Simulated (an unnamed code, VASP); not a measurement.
# Cross-check of NiH2O2 between VASP and the unnamed code

Wanted: the spread between two codes on one cell, functional and k mesh. The two relaxations start from unlike cells of this crystal (the structure described is the unnamed code's start), so only their ends are compared.

Method: plane waves, with VASP 6.6.1 beside it; PBEsol, DFT+U, in the unnamed code.

## Step 1: Set-up

Symmetry: P-3m1, No. 164, trigonal system. Conventional cell: a = 3.139 Å, b = 3.139 Å, c = 4.468 Å, α = 90.00°, β = 90.00°, γ = 120.00°. Ni has 6 O at 2.08 Å nearest. H has 1 O at 0.98 Å nearest. Nearest to O lie 1 H at 0.98 Å and 3 Ni at 2.08 Å. Farther neighbours and most contacts between anions are not listed.

## Step 2: unnamed code: relaxation of cell and atoms, PBEsol, DFT+U

The unnamed code runs on its PAW soft_1 files.

The relaxed volume is the usual yardstick between codes: in a stiff, nearly cubic crystal its relative difference is about their pressure difference at one cell divided by the bulk modulus.

File input.yaml:

```yaml
crystal:
  lattice:
    - [3.1389865236, 0.0, 0.0]
    - [-1.5694932618, 2.7184420715, 0.0]
    - [0.0, 0.0, 4.4675046419]
  atoms:
    - { symbol: Ni, position: [0.0, 0.0, 0.0], spin: 1.89 }
    - { symbol: H, position: [0.3333333333, 0.6666666667, 0.4453584225] }
    - { symbol: H, position: [0.6666666667, 0.3333333333, 0.5546415775] }
    - { symbol: O, position: [0.3333333333, 0.6666666667, 0.2265864594] }
    - { symbol: O, position: [0.6666666667, 0.3333333333, 0.7734135406] }
kpoints:
  mp_grid: { grid: [9, 9, 6] }
hamiltonian:
  xc: pbesol
  hubbard:
    sites: [{ species: Ni, l: d, u_eff: 6.2 }]
    projectors: ortho-atomic
  pseudopotentials: { kind: paw, paw: { folder: soft_1 }, xc_functional: pbe }
scf:
  occupations: { method: gaussian, width: 0.02 }
output:
  forces: true
  stress: true
  eigenvalues: true
  populations: true
  write_density: true
  write_potential: true
  elf: true
  volumetric_format: npy
magnetization:
  spin_polarized: true
relax:
  adjacent_minimum: "off"
  f_tol: 0.005
  max_steps: 80
  cell: { stress_tol: 0.05 }
```

The run is started by

```
$ dft run input.yaml --threads 8 --pin off --max-ram 16384MiB --backend cpu --events-out ev --progress --plain --runs-dir out
```

Numbers of over 12 decimals in the logs are rounded to 6 here.

Log:

```text
Engine: dft, aarch64-unknown-linux-gnu
Pseudopotentials: kind: paw
Pseudopotential: Ni, paw, valence charge 18, recommended cutoff 420 eV (normal), soft_1/Ni.paw
Pseudopotential: H, paw, valence charge 1, recommended cutoff 420 eV (normal), soft_1/H.paw
Pseudopotential: O, paw, valence charge 6, recommended cutoff 420 eV (normal), soft_1/O.paw
Functional definition: PBEsol
  exchange = pbesol_x
  correlation = pbesol_c
Crystal: 5 atoms, lattice volume = 38.122 Å³
Basis set: ecut = 420 eV, 747 PW (Γ), exchange–correlation on 48×48×60 points (8 copies of the dense FFT grid, shifted against one another)
Bands: 22, of which v1, the nominal top of the filled ones, is band 16 counted from 1 (15 counted from 0)
Symmetry: 12 space group operations
Space group: P-3m1 (ITA 164), of the structure as read, at distance tolerance 3.4e-5 Å
Magnetic group: BNS 164.85 (UNI 1315), of the structure as read, at distance tolerance 3.4e-5 Å
k-points: 62 of 486
Non-local potential: Ni, projectors of the file, l = 0: 3, l = 1: 2, l = 2: 3, l = 3: 1
Non-local potential: H, projectors of the file, l = 0: 2, l = 1: 1
Non-local potential: O, projectors of the file, l = 0: 2, l = 1: 2, l = 2: 1
PAW form: soft (Blöchl's): semilocal exchange-correlation on the pseudo side does not see the compensation charge
PAW frozen core: Ni, regenerated for the run's functional, and the local potential with it (the file was generated under x = pbe(κ = 0.804, μ = 0.219515), c = pbe(β = 0.066725))
PAW frozen core: O, regenerated for the run's functional, and the local potential with it (the file was generated under x = pbe(κ = 0.804, μ = 0.219515), c = pbe(β = 0.066725))
PAW one-centre angular grid: Ni, 590 points (default); XC on 64 Gauss nodes
PAW one-centre angular grid: H, 110 points (default); XC on 64 Gauss nodes
PAW one-centre angular grid: O, 110 points (default); XC on 64 Gauss nodes
Initial density: superposition of atomic densities (chi_scale 0.1, normalization cell, long waves kept (reshape's long-wave potential 0.12 eV rms))
Starting moments: Σ|m| = 1.89 μB on 1 of 5 sites
Initial wavefunctions: pseudopotential atomic-orbital guess
Functional: x = pbesol(κ = 0.804, μ = 0.123457), c = pbesol(β = 0.046)
SCF iter   1: F=—  HF=-6963.996830 eV  |F-HF|=—  |Δ(HF+E_count)|=         —  Δρ=3.60e-1 (↑1.04e-1 ↓3.60e-1)  dr2=6.37e1  dr2_m=6.51e0  M=0.176 μB ∫|m|=0.182 μB  β_m=0.30  ethr=3.10e-3  ⟨swp⟩=4.7  Hψ=11442  notcnv=0
preconditioner: auto → none  [metal: Δε(μ)=0.011 eV  Ē_g=16.816 eV  σ=0.020 eV  W_gap=0.30  n_scr=8 (ndim 8)  ℏωp=29.5 eV  f_vac=0.001  D(μ)=1.32/eV (n_scr^D=8)  sad-step TF]
SCF iter   2: F=—  HF=-6954.839576 eV  |F-HF|=—  |Δ(HF+E_count)|=    9.16e0  Δρ=5.88e-2 (↑5.88e-2 ↓5.64e-2)  dr2=3.59e0  dr2_m=4.75e-1  M=1.989 μB ∫|m|=1.993 μB  β_m=1.00  ethr=3.10e-3  ⟨swp⟩=3.8  Hψ=7678  notcnv=0  defer=199
SCF iter   3: F=—  HF=-6954.301160 eV  |F-HF|=—  |Δ(HF+E_count)|=   5.38e-1  Δρ=3.98e-2 (↑2.70e-2 ↓3.98e-2)  dr2=6.18e-1  dr2_m=7.94e-2  M=2.000 μB ∫|m|=2.035 μB  β_m=1.00  ethr=3.10e-3  ⟨swp⟩=2.7  Hψ=5731  notcnv=0  defer=179
SCF iter   4: F=—  HF=-6954.791227 eV  |F-HF|=—  |Δ(HF+E_count)|=   4.90e-1  Δρ=2.62e-2 (↑1.46e-2 ↓2.62e-2)  dr2=1.60e-1  dr2_m=3.89e-2  M=2.000 μB ∫|m|=2.040 μB  β_m=1.00  ethr=1.93e-3  ⟨swp⟩=2.4  Hψ=5592  notcnv=0  defer=173
SCF iter   5: F=—  HF=-6955.369453 eV  |F-HF|=—  |Δ(HF+E_count)|=   5.78e-1  Δρ=1.37e-2 (↑4.40e-3 ↓1.37e-2)  dr2=7.96e-2  dr2_m=1.13e-2  M=2.000 μB ∫|m|=2.036 μB  β_m=1.00  ethr=4.99e-4  ⟨swp⟩=2.4  Hψ=5590  notcnv=0  defer=171
SCF iter   6: F=—  HF=-6955.654757 eV  |F-HF|=—  |Δ(HF+E_count)|=   2.85e-1  Δρ=9.75e-3 (↑4.13e-3 ↓9.75e-3)  dr2=5.97e-2  dr2_m=3.42e-3  M=2.000 μB ∫|m|=2.032 μB  β_m=0.30  ethr=2.49e-4  ⟨swp⟩=2.3  Hψ=4153  notcnv=0  defer=173
Mixer restart at iter 6: flushing history
spin-set hold released at iteration 6 (site moments contracting): the magnetisation degrees of freedom join the quasi-Newton model from the next iteration; the mixer history was flushed
SCF iter   7: F=—  HF=-6955.809941 eV  |F-HF|=—  |Δ(HF+E_count)|=   1.55e-1  Δρ=5.49e-3 (↑3.00e-3 ↓5.49e-3)  dr2=9.55e-3  dr2_m=3.86e-3  M=2.000 μB ∫|m|=2.031 μB  β_m=0.63  ethr=1.87e-4  ⟨swp⟩=2.0  Hψ=4279  notcnv=0  defer=173
SCF iter   8: F=—  HF=-6956.045401 eV  |F-HF|=—  |Δ(HF+E_count)|=   2.35e-1  Δρ=1.81e-2 (↑7.01e-3 ↓1.81e-2)  dr2=1.67e-1  dr2_m=1.18e-2  M=2.000 μB ∫|m|=2.031 μB  β_m=0.48  ethr=2.98e-5  ⟨swp⟩=2.7  Hψ=6084  notcnv=0  defer=173
Mixer restart at iter 8: flushing history
[...]
Crystal: 5 atoms, lattice volume = 38.099 Å³
[...]
preconditioner: auto → none  [insulator: Δε(μ)=3.017 eV  Ē_g=15.466 eV  σ=0.020 eV  W_gap=1.00  n_scr=8 (ndim 8)  ℏωp=29.5 eV  f_vac=0.036  D(μ)=0.00/eV (n_scr^D=0)  ε∞_Penn≈4.6]
[...]
SCF iter   5: F=—  HF=-6956.012430 eV  |F-HF|=—  |Δ(HF+E_count)|=   3.82e-8  Δρ=6.01e-6 (↑3.05e-6 ↓6.01e-6)  dr2=7.98e-9  dr2_m=4.14e-9  M=2.000 μB ∫|m|=2.024 μB  β_m=0.68  ethr=5.85e-11  ⟨swp⟩=7.1  Hψ=14758  notcnv=0
SCF iter   6: F=-6956.012430 eV  HF=-6956.012430 eV  |F-HF|=1.87e-9  |Δ(HF+E_count)|=   2.45e-8  Δρ=4.05e-6 (↑1.99e-6 ↓4.05e-6)  dr2=3.08e-9  dr2_m=1.48e-9  M=2.000 μB ∫|m|=2.024 μB  ethr=2.49e-11  ⟨swp⟩=6.1  Hψ=13073  notcnv=0
SCF 5 converged in 6 iterations: F = -6956.012430 eV  dr2 = 3.08e-9
relax step   5: F+E_penalty+E_count = -6956.01243041 eV  Δ(F+E_penalty+E_count) = -8.027e-5 eV  max|allowed force component| = 4.187e-3 eV/Å  Δτ_max = 0.0019 Å  P = +0.003 GPa  Ω = 38.099 Å³  energy of the carried Pulay correction = +6.229e-5 eV  (6 SCF iters, dr2 threshold 1.87e-8 eV, accepted)
iter 1 solved again at ethr=6.62e-8 eV; its pass at ethr=3.10e-3 eV (dr2=2.12e-5 eV) is discarded
SCF iter   1: F=—  HF=-6956.012322 eV  |F-HF|=—  |Δ(HF+E_count)|=         —  Δρ=6.44e-6 (↑5.97e-6 ↓6.44e-6)  dr2=1.02e-8  dr2_m=1.47e-9  M=2.000 μB ∫|m|=2.024 μB  β_m=0.30  ethr=6.62e-8  ⟨swp⟩=3.1  Hψ=19282  notcnv=0
preconditioner: auto → none  [insulator: Δε(μ)=3.018 eV  Ē_g=15.466 eV  σ=0.020 eV  W_gap=1.00  n_scr=8 (ndim 8)  ℏωp=29.5 eV  f_vac=0.036  D(μ)=0.00/eV (n_scr^D=0)  ε∞_Penn≈4.6]
SCF iter   2: F=—  HF=-6956.012318 eV  |F-HF|=—  |Δ(HF+E_count)|=   4.22e-6  Δρ=4.65e-6 (↑3.80e-6 ↓4.65e-6)  dr2=3.43e-9  dr2_m=1.19e-9  M=2.000 μB ∫|m|=2.024 μB  β_m=0.62  ethr=3.19e-11  ⟨swp⟩=2.1  Hψ=4677  notcnv=0
SCF iter   3: F=—  HF=-6956.012318 eV  |F-HF|=—  |Δ(HF+E_count)|=   1.10e-8  Δρ=2.81e-6 (↑1.74e-6 ↓2.81e-6)  dr2=3.34e-9  dr2_m=5.38e-10  M=2.000 μB ∫|m|=2.024 μB  β_m=0.64  ethr=1.07e-11  ⟨swp⟩=2.2  Hψ=4221  notcnv=0
SCF iter   4: F=—  HF=-6956.012318 eV  |F-HF|=—  |Δ(HF+E_count)|=   2.68e-9  Δρ=1.65e-6 (↑8.01e-7 ↓1.65e-6)  dr2=5.10e-10  dr2_m=1.93e-10  M=2.000 μB ∫|m|=2.024 μB  β_m=0.82  ethr=1.05e-11  ⟨swp⟩=2.0  Hψ=4189  notcnv=0
SCF iter   5: F=—  HF=-6956.012318 eV  |F-HF|=—  |Δ(HF+E_count)|=   2.38e-9  Δρ=2.04e-6 (↑1.50e-6 ↓2.04e-6)  dr2=2.65e-9  dr2_m=6.06e-11  M=2.000 μB ∫|m|=2.024 μB  β_m=0.67  ethr=1.59e-12  ⟨swp⟩=2.0  Hψ=4712  notcnv=0
SCF iter   6: F=—  HF=-6956.012318 eV  |F-HF|=—  |Δ(HF+E_count)|=  3.64e-10  Δρ=5.39e-7 (↑3.09e-7 ↓5.39e-7)  dr2=2.20e-10  dr2_m=8.30e-12  M=2.000 μB ∫|m|=2.024 μB  β_m=0.57  ethr=1.59e-12  ⟨swp⟩=2.0  Hψ=4712  notcnv=0
SCF iter   7: F=-6956.012318 eV  HF=-6956.012318 eV  |F-HF|=9.09e-13  |Δ(HF+E_count)|=  2.18e-11  Δρ=1.16e-7 (↑8.17e-8 ↓1.16e-7)  dr2=7.34e-12  dr2_m=5.03e-13  M=2.000 μB ∫|m|=2.024 μB  ethr=1.00e-12  ⟨swp⟩=3.9  Hψ=12227  notcnv=0
SCF 6 converged in 7 iterations: F = -6956.012318 eV  dr2 = 7.34e-12
relax step   6: F+E_penalty+E_count = -6956.01231814 eV  Δ(F+E_penalty+E_count) = +1.123e-4 eV  max|allowed force component| = 4.193e-3 eV/Å  Δτ_max = 0.0000 Å  P = +0.003 GPa  Ω = 38.099 Å³  stress off target by 3.88e-3 GPa  SCF on the basis re-selected at this cell (its energy is not comparable with the rows above)  (7 SCF iters)
basis re-selected at this cell: Δ(F+E_penalty+E_count) = +1.123e-4 eV, ΔP = +0.000 GPa vs the last step (what re-selecting the basis moved, of the pressure what is left beyond the Pulay correction that the steps carried, after the strain that the cell walked since its last selection, with what the two solves' SCF thresholds leave and, on support functions, any second-order correction that the steps lacked; it is no m [...]
SCF converged after 7 iterations
Magnetization: 2.0000 μB (17.0000 up, 15.0000 down)
Absolute magnetization: 2.0191 μB (∫|ρ↑−ρ↓|, with the PAW one-centre terms)
Spin contamination: 0.0018 ħ² per cell (⟨S²⟩ above its minimum at these occupations)
Per-site moments (μB) at R_I (Å): [(1.714994, 0.856700), (0.000893289, 0.403034), (0.000893289, 0.403034), (0.049227, 0.403034), (0.049227, 0.403034)]
Free energy (F): -6956.012318 eV
Harris-Foulkes:  -6956.012318 eV  (|F-HF|=9.09e-13)
Internal energy: -6956.012318 eV  (E = F + TS)
E sigma→0 (E₀):  -6956.012318 eV
Fermi energy:    8.051961 eV
--- Per-component energies (eV) ---
  E_band       = -525.834558
  E_kinetic    = 693.351201
  E_local      = -4929.046058  (includes V_loc(G=0)·N_el)
  E_nonlocal   = -2.961484
  E_hartree    = 2381.251581
  E_xc         = -267.139627
  E_vxc        = -344.381537  (∫ρ·V_xc dr)
  E_hubbard    = 0.863734  (on-site DFT+U / exact-exchange correction)
  E_vhub       = -23.951480  (the Hubbard potential's part of the band-sum identity)
  E_paw        = -1936.450136  (= ΣΔE_a)
  E_vpaw       = -681.348700  (= ΣTr[D̂ρ^β])
  E_aug_tail   = 0.000285  (compensation charges beyond the density's cutoff)
  E_ewald      = -2896.149680
  E_core_change = 0.267865  (= ΣΔE_core)
  E_smearing   = -0.000000  (= −TS)
  E_closure    = 0.000000  (closes the sum)
  Σ components = -6956.012318   (vs F -6956.012318, Δ=0.00e0)
--- Forces (eV/Å), atoms counted from 1 ---
  atom   1  Ni     0.00000000    -0.00000000     0.00000000
  atom   2  H      0.00000000     0.00000000     0.00333801
  atom   3  H     -0.00000000    -0.00000000    -0.00333801
  atom   4  O     -0.00000000    -0.00000000    -0.00419338
  atom   5  O      0.00000000     0.00000000     0.00419338
  max |Σ_I F_I| component: 8.67e-19 eV/Å
--- Stress (GPa, compression-positive) ---
        0.002426       0.000000      -0.000000
        0.000000       0.002426       0.000000
       -0.000000       0.000000       0.003878
  P = ⅓ Tr σ = 0.0029 GPa (0.029 kbar)
--- Band table (eV; the first three rows and the last of 124) ---
  k-point 0 ↑: bands = [... 12 lower, 2.6474, 5.2293, 5.2293, 6.2902, 6.2902, 9.5607, 13.3318, 17.9652, ... 2 higher]
  k-point 1 ↑: bands = [... 12 lower, 2.6914, 5.1675, 5.1675, 6.3564, 6.3564, 9.9929, 13.4910, 17.6323, ... 2 higher]
  k-point 2 ↑: bands = [... 12 lower, 2.6991, 5.0593, 5.0593, 6.4722, 6.4722, 10.9992, 13.6175, 17.2676, ... 2 higher]
  k-point 61 ↓: bands = [... 12 lower, 3.5314, 4.5225, 4.5225, 10.5613, 10.5613, 15.4786, 15.4786, 15.9663, ... 2 higher]
Occupation matrices written to <dir>
--- Relaxed structure (4 steps of the walk, 4 accepted, 2 SCFs on fresh bases) ---
  F+E_penalty+E_count = -6956.01231814 eV   max|allowed force component| = 4.193e-3 eV/Å   (the final SCF, on the basis selected at the relaxed cell)
  cell:  # Å, volume = 38.0986 Å³
    - [3.141007, 0, -2.909441101317526e-19]
    - [-1.570503, 2.720191, 1.4547205506587554e-19]
    - [-4.1408083557944606e-19, 0, 4.459035]
  atoms:
    - { symbol: Ni, position: [0, 0, 0] }
    - { symbol: H, position: [0.333333, 0.666667, 0.446129] }
    - { symbol: H, position: [0.666667, 0.333333, 0.553871] }
    - { symbol: O, position: [0.333333, 0.666667, 0.227012] }
    - { symbol: O, position: [0.666667, 0.333333, 0.772988] }
--- Löwdin populations: 5 sites ---
  site symbol       q [e]    m [muB]
     0     Ni     16.7725     1.6990
     1      H      0.6429     0.0021
     2      H      0.6429     0.0021
     3      O      6.8677     0.1468
     4      O      6.8677     0.1468
  spilling = 0.006449 (of n_electrons = 32.000000)
```

The job ended after 8.1 s (8 threads of Arm Neoverse V1, shared host; peak memory 0.46 GiB).

(Part 1 of 2 ends here.)

[Lines on the potential files, build, host, timing and source positions are cut from VASP's logs without a mark.]

[Logs are printed without paths, hosts, clocks, repeated set-up lines and the standing remarks that a program may print on its own settings, such as how far it seeks lower states.]

[Hosts, paths, dates, database ids (printed as entryN), source tags and the programs' standing remarks are cut or masked in the printed files.]

[VASP runs that did not converge can be left out without a line of their own.]
